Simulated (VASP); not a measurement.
# InSe: molecular dynamics, part 5 of 6

How do the atoms of InSe move at these temperatures? The start is a cell from a database of measured crystal structures.

VASP 6.6.1; LDA; plane waves and PAW (In, Se).

So far. Step 2 (Relax the host): The run ended after 20 ionic steps, 1.814 eV below its first step, once forces and stress met EDIFFG = -0.02. Step 3 (Relax the host again, on a new basis): The start already met the threshold, so nothing moved.

The database entry behind the starting cell differs from later determinations by our own check (c about 1.7 % long), so it need not match the best structure at ambient conditions.

### Step 5. Molecular dynamics, ensemble nve, n steps 200

The input, INCAR:

```
SYSTEM = InSe
PREC = Normal
ENCUT = 220
EDIFF = 1E-04
NELM = 120
ISMEAR = -1
SIGMA = 0.1034
LREAL = Auto
ALGO = VeryFast
GGA = CA
NBANDS = 96
LWAVE = .FALSE.
LCHARG = .FALSE.
NCORE = 4
LASPH = .TRUE.
IBRION = 0
NSW = 200
POTIM = 2
TEBEG = 1200
TEEND = 1200
ISYM = 0
ISIF = 2
NELMIN = 4
MAXMIX = 40
NBLOCK = 1
RANDOM_SEED = 751037 0 0
NWRITE = 1
MDALGO = 1
ANDERSEN_PROB = 0
```

The input, POSCAR:

```
InSe
   1.00000000000000
     7.9715302994000004    0.0000000000000000    0.0000000000000000
    -3.9857651498000002    6.9035477464000001    0.0000000000000000
     0.0000000000000000    0.0000000000000000   16.4271995765000014
  In              Se
    16    16
Direct
     0.3249556690359041    0.1643646470947197    0.8552297424613807
     0.3430705971766203    0.6603899602577217    0.8537787960185064
     0.8192054572020405    0.2129166415936490    0.8425822238830529
     0.8982201921399906    0.7251009127378130    0.8354843096334154
     0.1169791334516243    0.3208920772022806    0.3345795794658211
     0.1520333434193297    0.7948581928779591    0.3392014901612838
     0.6532513427816533    0.3058488724710995    0.3070399669113027
     0.5897484135270912    0.8158026427460312    0.3667974942147399
     0.3718614876988628    0.1529147276374852    0.6934987100052932
     0.3261742454862057    0.6730418064333328    0.6670890244788809
     0.8761412541470781    0.2550967895150525    0.6770296172406914
     0.8868819961845440    0.7563384492122766    0.6614546072078764
     0.1383580667063575    0.2660599835828790    0.1619555195897544
     0.2394002400639996    0.8686013074520343    0.1730023676944089
     0.6985814732208063    0.3520211165942564    0.1475927124095605
     0.7028142009167810    0.8406743375614303    0.1787678532993023
     0.3191214290995898    0.1500670614628483    0.4019991049063007
     0.2977311368190245    0.6760048501354967    0.4927083205796928
     0.8054104117892554    0.1739436312573647    0.4203685708546753
     0.8046655816815796    0.6195527187370272    0.3939447248612850
     0.1042692749707504    0.2604655405671082    0.9391789991196812
     0.2639841022756814    0.8837084665750327    0.9348875163794883
     0.6798971677820801    0.4329379513982058    0.9181454975050485
     0.6899092248703501    0.8758553984845129    0.8982859598314316
     0.3755551454330656    0.1907615853120137    0.0777403957968958
     0.3452470721814425    0.6327186045204296    0.1201031742238056
     0.7640464297513081    0.1147853656339362    0.0639714157548137
     0.8960023988662814    0.7278488046940701    0.1003608151824588
     0.2338953702435164    0.3246466575565299    0.5604098338578746
     0.1925397491884334    0.9112792934423156    0.5352288883642677
     0.6999543653721381    0.4058769604513707    0.6125821413367175
     0.6445796582872637    0.8916636548207858    0.6077737335782790

 -0.10232792E-02  0.11436440E-02  0.19015102E-02
  0.41625074E-02  0.15847447E-02  0.14284659E-02
  0.38818285E-02 -0.53020264E-02  0.68388442E-03
 -0.79718588E-03  0.19133985E-02 -0.15730125E-02
 -0.94858514E-05 -0.33788562E-02  0.22361909E-03
 -0.38349237E-02 -0.43865810E-02 -0.18851506E-02
 -0.49973551E-02 -0.13091191E-02  0.12613341E-02
  0.25197604E-02 -0.52300724E-03  0.28127694E-03
  0.73350020E-03 -0.21258337E-02 -0.37948887E-02
 -0.29824943E-02  0.17346396E-02 -0.32292600E-02
 -0.12690902E-02  0.61394335E-03 -0.15765653E-04
 -0.64527071E-03  0.10922319E-02  0.98674891E-03
 -0.34702230E-02 -0.11424057E-02  0.41095021E-02
  0.22948447E-02  0.19858175E-02 -0.33624835E-02
 -0.51907480E-03 -0.63674255E-02  0.22075947E-02
  0.42404018E-02 -0.63272098E-03 -0.28402925E-03
  0.52194822E-02  0.25429724E-02  0.15986052E-02
  0.24792697E-02 -0.32184835E-02  0.99603828E-02
 -0.60848609E-02 -0.67610980E-03 -0.67247563E-02
  0.60775438E-02 -0.11482069E-02 -0.94645298E-03
 -0.50695648E-02  0.48612721E-02  0.27480707E-02
  0.32574520E-03 -0.40694804E-02  0.11432051E-02
 -0.12013748E-02 -0.41112321E-04  0.28697922E-02
  0.28033721E-02  0.27304966E-02 -0.42464960E-02
  0.52462752E-02  0.29263160E-02 -0.31227076E-02
 -0.24455785E-02  0.89667809E-03 -0.33170129E-02
 -0.43676121E-02 -0.58752973E-02 -0.22912514E-02
  0.37502081E-02  0.58312434E-02  0.54872082E-02
 -0.12879538E-02  0.18508285E-02 -0.25573439E-02
 -0.76252675E-02  0.26448093E-02 -0.41609663E-02
  0.31449490E-02 -0.93494716E-04 -0.48448762E-03
 -0.52496068E-02  0.50206046E-03  0.88433374E-02

           1
   2.00000000000000
  0.10000000E+01  0.00000000E+00  0.00000000E+00  0.00000000E+00
  0.32486460E+00  0.16469597E+00  0.85546125E+00
  0.34434450E+00  0.66084907E+00  0.85395271E+00
  0.81941137E+00  0.21138061E+00  0.84266549E+00
  0.89829735E+00  0.72565524E+00  0.83529280E+00
  0.11648732E+00  0.31991320E+00  0.33460680E+00
  0.15043578E+00  0.79358737E+00  0.33897197E+00
  0.65180791E+00  0.30546961E+00  0.30719353E+00
  0.59030484E+00  0.81565112E+00  0.36683174E+00
  0.37173758E+00  0.15229886E+00  0.69303668E+00
  0.32567723E+00  0.67354434E+00  0.66669586E+00
  0.87591178E+00  0.25527465E+00  0.67702770E+00
  0.88687832E+00  0.75665488E+00  0.66157474E+00
  0.13732193E+00  0.26572902E+00  0.16245585E+00
  0.24026365E+00  0.86917661E+00  0.17259299E+00
  0.69752890E+00  0.35017643E+00  0.14786149E+00
  0.70378644E+00  0.84049103E+00  0.17873327E+00
  0.32079932E+00  0.15080378E+00  0.40219373E+00
  0.29788696E+00  0.67507244E+00  0.49392099E+00
  0.80378583E+00  0.17374776E+00  0.41954984E+00
  0.80602407E+00  0.61922008E+00  0.39382949E+00
  0.10370153E+00  0.26187388E+00  0.93951357E+00
  0.26347635E+00  0.88252951E+00  0.93502670E+00
  0.67958980E+00  0.43292604E+00  0.91849489E+00
  0.69100809E+00  0.87664644E+00  0.89776895E+00
  0.37729528E+00  0.19160936E+00  0.77360208E-01
  0.34476338E+00  0.63297838E+00  0.11969933E+00
  0.76209957E+00  0.11308326E+00  0.63692458E-01
  0.89778797E+00  0.72953815E+00  0.10102888E+00
  0.23384033E+00  0.32518285E+00  0.56009848E+00
  0.19100973E+00  0.91204551E+00  0.53472229E+00
  0.70072987E+00  0.40584987E+00  0.61252316E+00
  0.64333529E+00  0.89180910E+00  0.60885040E+00
  0.00000000E+00  0.00000000E+00  0.00000000E+00
  0.00000000E+00  0.00000000E+00  0.00000000E+00
  0.00000000E+00  0.00000000E+00  0.00000000E+00
  0.00000000E+00  0.00000000E+00  0.00000000E+00
  0.00000000E+00  0.00000000E+00  0.00000000E+00
  0.00000000E+00  0.00000000E+00  0.00000000E+00
  0.00000000E+00  0.00000000E+00  0.00000000E+00
  0.00000000E+00  0.00000000E+00  0.00000000E+00
  0.00000000E+00  0.00000000E+00  0.00000000E+00
  0.00000000E+00  0.00000000E+00  0.00000000E+00
  0.00000000E+00  0.00000000E+00  0.00000000E+00
  0.00000000E+00  0.00000000E+00  0.00000000E+00
  0.00000000E+00  0.00000000E+00  0.00000000E+00
  0.00000000E+00  0.00000000E+00  0.00000000E+00
  0.00000000E+00  0.00000000E+00  0.00000000E+00
  0.00000000E+00  0.00000000E+00  0.00000000E+00
  0.00000000E+00  0.00000000E+00  0.00000000E+00
  0.00000000E+00  0.00000000E+00  0.00000000E+00
  0.00000000E+00  0.00000000E+00  0.00000000E+00
  0.00000000E+00  0.00000000E+00  0.00000000E+00
  0.00000000E+00  0.00000000E+00  0.00000000E+00
  0.00000000E+00  0.00000000E+00  0.00000000E+00
  0.00000000E+00  0.00000000E+00  0.00000000E+00
  0.00000000E+00  0.00000000E+00  0.00000000E+00
  0.00000000E+00  0.00000000E+00  0.00000000E+00
  0.00000000E+00  0.00000000E+00  0.00000000E+00
  0.00000000E+00  0.00000000E+00  0.00000000E+00
  0.00000000E+00  0.00000000E+00  0.00000000E+00
  0.00000000E+00  0.00000000E+00  0.00000000E+00
  0.00000000E+00  0.00000000E+00  0.00000000E+00
  0.00000000E+00  0.00000000E+00  0.00000000E+00
  0.00000000E+00  0.00000000E+00  0.00000000E+00
  0.00000000E+00  0.00000000E+00  0.00000000E+00
  0.00000000E+00  0.00000000E+00  0.00000000E+00
  0.00000000E+00  0.00000000E+00  0.00000000E+00
  0.00000000E+00  0.00000000E+00  0.00000000E+00
  0.00000000E+00  0.00000000E+00  0.00000000E+00
  0.00000000E+00  0.00000000E+00  0.00000000E+00
  0.00000000E+00  0.00000000E+00  0.00000000E+00
  0.00000000E+00  0.00000000E+00  0.00000000E+00
  0.00000000E+00  0.00000000E+00  0.00000000E+00
  0.00000000E+00  0.00000000E+00  0.00000000E+00
  0.00000000E+00  0.00000000E+00  0.00000000E+00
  0.00000000E+00  0.00000000E+00  0.00000000E+00
  0.00000000E+00  0.00000000E+00  0.00000000E+00
  0.00000000E+00  0.00000000E+00  0.00000000E+00
  0.00000000E+00  0.00000000E+00  0.00000000E+00
  0.00000000E+00  0.00000000E+00  0.00000000E+00
  0.00000000E+00  0.00000000E+00  0.00000000E+00
  0.00000000E+00  0.00000000E+00  0.00000000E+00
  0.00000000E+00  0.00000000E+00  0.00000000E+00
  0.00000000E+00  0.00000000E+00  0.00000000E+00
  0.00000000E+00  0.00000000E+00  0.00000000E+00
  0.00000000E+00  0.00000000E+00  0.00000000E+00
  0.00000000E+00  0.00000000E+00  0.00000000E+00
  0.00000000E+00  0.00000000E+00  0.00000000E+00
  0.00000000E+00  0.00000000E+00  0.00000000E+00
  0.00000000E+00  0.00000000E+00  0.00000000E+00
  0.00000000E+00  0.00000000E+00  0.00000000E+00
  0.00000000E+00  0.00000000E+00  0.00000000E+00
  0.00000000E+00  0.00000000E+00  0.00000000E+00
  0.00000000E+00  0.00000000E+00  0.00000000E+00
  0.00000000E+00  0.00000000E+00  0.00000000E+00
  0.00000000E+00  0.00000000E+00  0.00000000E+00
```

The input, KPOINTS:

```
Automatic mesh
0
Gamma
1 1 1
0 0 0
```

Potentials, in the order of the species: In and Se (LDA family, release 64).

Run with:

```sh
mpirun -np 4 vasp_gam
```

What it wrote:

```text
[banner, memory and clock lines left out]
running    4 mpi-ranks, on    1 nodes
 distrk:  each k-point on    4 cores,    1 groups
 distr:  one band on    4 cores,    1 groups

 POSCAR found type information on POSCAR InSe
 POSCAR found :  2 types and      32 ions
 LDA part: xc-table for (Slater(with rela. corr.)+CA(PZ))
 , standard interpolation
|                                                                             |
|           W    W    AA    RRRRR   N    N  II  N    N   GGGG   !!!           |
|           W    W   A  A   R    R  NN   N  II  NN   N  G    G  !!!           |
|           W    W  A    A  R    R  N N  N  II  N N  N  G       !!!           |
|           W WW W  AAAAAA  RRRRR   N  N N  II  N  N N  G  GGG   !            |
|           WW  WW  A    A  R   R   N   NN  II  N   NN  G    G                |
|           W    W  A    A  R    R  N    N  II  N    N   GGGG   !!!           |
|                                                                             |
|     The initial velocities result in a center-of-mass drift but there       |
|     must be no drift. The drift will be removed!                            |
|                                                                             |

 POSCAR, INCAR and KPOINTS ok, starting setup
 FFT: planning ... GRIDC
 FFT: planning ... GRID_SOFT
 FFT: planning ... GRID
 WAVECAR not read
 prediction of wavefunctions initialized - no I/O
 entering main loop
       N       E                     dE             d eps       ncg     rms          rms(c)
RMM:   1     0.124416290488E+04    0.12442E+04   -0.26326E+04    96   0.542E+02
RMM:   2     0.355517076537E+03   -0.88865E+03   -0.89910E+03    96   0.152E+02
RMM:   3     0.102395015935E+03   -0.25312E+03   -0.33886E+03    96   0.974E+01
RMM:   4    -0.248230045085E+02   -0.12722E+03   -0.12372E+03    96   0.687E+01
RMM:   5    -0.798446267420E+02   -0.55022E+02   -0.46638E+02    96   0.396E+01
RMM:   6    -0.104515058416E+03   -0.24670E+02   -0.18766E+02    96   0.258E+01
RMM:   7    -0.114287066104E+03   -0.97720E+01   -0.84694E+01    96   0.150E+01
RMM:   8    -0.119650661268E+03   -0.53636E+01   -0.42389E+01    96   0.105E+01
RMM:   9    -0.123599394238E+03   -0.39487E+01   -0.36901E+01   224   0.653E+00
RMM:  10    -0.124173127865E+03   -0.57373E+00   -0.50806E+00   226   0.218E+00
RMM:  11    -0.124257924482E+03   -0.84797E-01   -0.57062E-01   237   0.786E-01
RMM:  12    -0.124266661163E+03   -0.87367E-02   -0.67486E-02   231   0.292E-01    0.213E+01
RMM:  13    -0.119662254688E+03    0.46044E+01   -0.95949E+00   322   0.427E+00    0.123E+01
RMM:  14    -0.118916468653E+03    0.74579E+00   -0.13310E+00   245   0.185E+00    0.340E+00
RMM:  15    -0.118838175421E+03    0.78293E-01   -0.13893E-01   196   0.774E-01    0.677E-01
RMM:  16    -0.118835516963E+03    0.26585E-02   -0.40287E-02   200   0.406E-01    0.429E-01
RMM:  17    -0.118835799683E+03   -0.28272E-03   -0.92271E-03   207   0.188E-01    0.257E-01
RMM:  18    -0.118835883548E+03   -0.83865E-04   -0.28289E-03   198   0.106E-01    0.640E-02
RMM:  19    -0.118835853332E+03    0.30216E-04   -0.79701E-04   190   0.538E-02
      1 T=  1290. E= -.11366590E+03 F= -.11883585E+03 E0= -.11874507E+03  EK= 0.51699E+01 SP= 0.00E+00 SK= 0.00E+00
[... from here on, the cycles between the ionic steps are left out ...]
      2 T=  1282. E= -.11366660E+03 F= -.11880319E+03 E0= -.11871521E+03  EK= 0.51366E+01 SP= 0.00E+00 SK= 0.00E+00
      6 T=  1242. E= -.11366690E+03 F= -.11864252E+03 E0= -.11856336E+03  EK= 0.49756E+01 SP= 0.00E+00 SK= 0.00E+00
     11 T=  1211. E= -.11366657E+03 F= -.11851758E+03 E0= -.11844209E+03  EK= 0.48510E+01 SP= 0.00E+00 SK= 0.00E+00
     16 T=  1223. E= -.11366691E+03 F= -.11856825E+03 E0= -.11848724E+03  EK= 0.49013E+01 SP= 0.00E+00 SK= 0.00E+00
     21 T=  1261. E= -.11366703E+03 F= -.11872147E+03 E0= -.11863292E+03  EK= 0.50544E+01 SP= 0.00E+00 SK= 0.00E+00
     26 T=  1303. E= -.11366704E+03 F= -.11888653E+03 E0= -.11879051E+03  EK= 0.52195E+01 SP= 0.00E+00 SK= 0.00E+00
     31 T=  1329. E= -.11366731E+03 F= -.11899108E+03 E0= -.11888372E+03  EK= 0.53238E+01 SP= 0.00E+00 SK= 0.00E+00
     36 T=  1314. E= -.11366712E+03 F= -.11893205E+03 E0= -.11880987E+03  EK= 0.52649E+01 SP= 0.00E+00 SK= 0.00E+00
     41 T=  1270. E= -.11366640E+03 F= -.11875600E+03 E0= -.11862068E+03  EK= 0.50896E+01 SP= 0.00E+00 SK= 0.00E+00
     46 T=  1255. E= -.11366616E+03 F= -.11869350E+03 E0= -.11855177E+03  EK= 0.50273E+01 SP= 0.00E+00 SK= 0.00E+00
     51 T=  1296. E= -.11366658E+03 F= -.11886063E+03 E0= -.11872010E+03  EK= 0.51940E+01 SP= 0.00E+00 SK= 0.00E+00
     56 T=  1360. E= -.11366750E+03 F= -.11911750E+03 E0= -.11898496E+03  EK= 0.54500E+01 SP= 0.00E+00 SK= 0.00E+00
     61 T=  1384. E= -.11366827E+03 F= -.11921422E+03 E0= -.11909234E+03  EK= 0.55459E+01 SP= 0.00E+00 SK= 0.00E+00
     66 T=  1318. E= -.11366883E+03 F= -.11895134E+03 E0= -.11883612E+03  EK= 0.52825E+01 SP= 0.00E+00 SK= 0.00E+00
     71 T=  1164. E= -.11366814E+03 F= -.11833215E+03 E0= -.11821965E+03  EK= 0.46640E+01 SP= 0.00E+00 SK= 0.00E+00
     76 T=  1016. E= -.11366694E+03 F= -.11773918E+03 E0= -.11762925E+03  EK= 0.40722E+01 SP= 0.00E+00 SK= 0.00E+00
     81 T=  1003. E= -.11366720E+03 F= -.11768618E+03 E0= -.11758036E+03  EK= 0.40190E+01 SP= 0.00E+00 SK= 0.00E+00
     86 T=  1123. E= -.11366817E+03 F= -.11816795E+03 E0= -.11806976E+03  EK= 0.44998E+01 SP= 0.00E+00 SK= 0.00E+00
     91 T=  1301. E= -.11366873E+03 F= -.11888276E+03 E0= -.11879535E+03  EK= 0.52140E+01 SP= 0.00E+00 SK= 0.00E+00
     96 T=  1458. E= -.11366937E+03 F= -.11951043E+03 E0= -.11943326E+03  EK= 0.58411E+01 SP= 0.00E+00 SK= 0.00E+00
    101 T=  1525. E= -.11366962E+03 F= -.11977997E+03 E0= -.11970802E+03  EK= 0.61103E+01 SP= 0.00E+00 SK= 0.00E+00
    106 T=  1490. E= -.11366925E+03 F= -.11964081E+03 E0= -.11956566E+03  EK= 0.59716E+01 SP= 0.00E+00 SK= 0.00E+00
    111 T=  1410. E= -.11366840E+03 F= -.11931915E+03 E0= -.11923294E+03  EK= 0.56508E+01 SP= 0.00E+00 SK= 0.00E+00
    116 T=  1376. E= -.11366817E+03 F= -.11918346E+03 E0= -.11908182E+03  EK= 0.55153E+01 SP= 0.00E+00 SK= 0.00E+00
    121 T=  1403. E= -.11366902E+03 F= -.11929258E+03 E0= -.11917369E+03  EK= 0.56236E+01 SP= 0.00E+00 SK= 0.00E+00
    126 T=  1414. E= -.11366947E+03 F= -.11933505E+03 E0= -.11919708E+03  EK= 0.56656E+01 SP= 0.00E+00 SK= 0.00E+00
    131 T=  1363. E= -.11366952E+03 F= -.11913257E+03 E0= -.11897484E+03  EK= 0.54630E+01 SP= 0.00E+00 SK= 0.00E+00
    136 T=  1263. E= -.11366930E+03 F= -.11873065E+03 E0= -.11855553E+03  EK= 0.50614E+01 SP= 0.00E+00 SK= 0.00E+00
    141 T=  1142. E= -.11366908E+03 F= -.11824438E+03 E0= -.11805677E+03  EK= 0.45753E+01 SP= 0.00E+00 SK= 0.00E+00
    146 T=  1035. E= -.11366868E+03 F= -.11781510E+03 E0= -.11762006E+03  EK= 0.41464E+01 SP= 0.00E+00 SK= 0.00E+00
    151 T=   986. E= -.11366838E+03 F= -.11762042E+03 E0= -.11742330E+03  EK= 0.39520E+01 SP= 0.00E+00 SK= 0.00E+00
    156 T=  1032. E= -.11366871E+03 F= -.11780558E+03 E0= -.11761358E+03  EK= 0.41369E+01 SP= 0.00E+00 SK= 0.00E+00
    161 T=  1157. E= -.11366953E+03 F= -.11830584E+03 E0= -.11812687E+03  EK= 0.46363E+01 SP= 0.00E+00 SK= 0.00E+00
    166 T=  1281. E= -.11367042E+03 F= -.11880342E+03 E0= -.11864023E+03  EK= 0.51330E+01 SP= 0.00E+00 SK= 0.00E+00
    171 T=  1327. E= -.11367080E+03 F= -.11899008E+03 E0= -.11883804E+03  EK= 0.53193E+01 SP= 0.00E+00 SK= 0.00E+00
    176 T=  1284. E= -.11367058E+03 F= -.11881641E+03 E0= -.11866875E+03  EK= 0.51458E+01 SP= 0.00E+00 SK= 0.00E+00
    181 T=  1203. E= -.11366988E+03 F= -.11849009E+03 E0= -.11834374E+03  EK= 0.48202E+01 SP= 0.00E+00 SK= 0.00E+00
    186 T=  1161. E= -.11366960E+03 F= -.11832263E+03 E0= -.11817964E+03  EK= 0.46530E+01 SP= 0.00E+00 SK= 0.00E+00
    191 T=  1192. E= -.11367038E+03 F= -.11844648E+03 E0= -.11831084E+03  EK= 0.47761E+01 SP= 0.00E+00 SK= 0.00E+00
    196 T=  1244. E= -.11367136E+03 F= -.11865458E+03 E0= -.11852926E+03  EK= 0.49832E+01 SP= 0.00E+00 SK= 0.00E+00
    199 T=  1256. E= -.11367142E+03 F= -.11870379E+03 E0= -.11858514E+03  EK= 0.50324E+01 SP= 0.00E+00 SK= 0.00E+00
 bond charge predicted
 prediction of wavefunctions
       N       E                     dE             d eps       ncg     rms          rms(c)
RMM:   1    -0.118700505068E+03    0.32847E-02   -0.21957E-02   219   0.167E-01    0.480E-02
RMM:   2    -0.118700743098E+03   -0.23803E-03   -0.28674E-03   204   0.876E-02    0.241E-02
RMM:   3    -0.118700786180E+03   -0.43082E-04   -0.45314E-04   138   0.364E-02    0.239E-02
RMM:   4    -0.118700792926E+03   -0.67460E-05   -0.10476E-04   113   0.186E-02
    200 T=  1255. E= -.11367141E+03 F= -.11870079E+03 E0= -.11858430E+03  EK= 0.50294E+01 SP= 0.00E+00 SK= 0.00E+00
 bond charge predicted
 prediction of wavefunctions
 wavefunctions rotated
```

It took 14 min on 4 MPI ranks of Intel Xeon Platinum 8259CL at 2.50GHz (Skylake/Cascade Lake), shared host; peak memory 0.54 GiB; 56 min of CPU time.

[end of part 5 of 6]

[Lines on the potential files, build, host, timing and source positions are cut from VASP's logs without a mark.]

[Logs are printed without paths, hosts, clocks, repeated set-up lines and the standing remarks that a program may print on its own settings, such as how far it seeks lower states.]

[Hosts, paths, dates, database ids (printed as entryN), source tags and the programs' standing remarks are cut or masked in the printed files.]

[Runs that stopped without an error message from VASP are left out.]
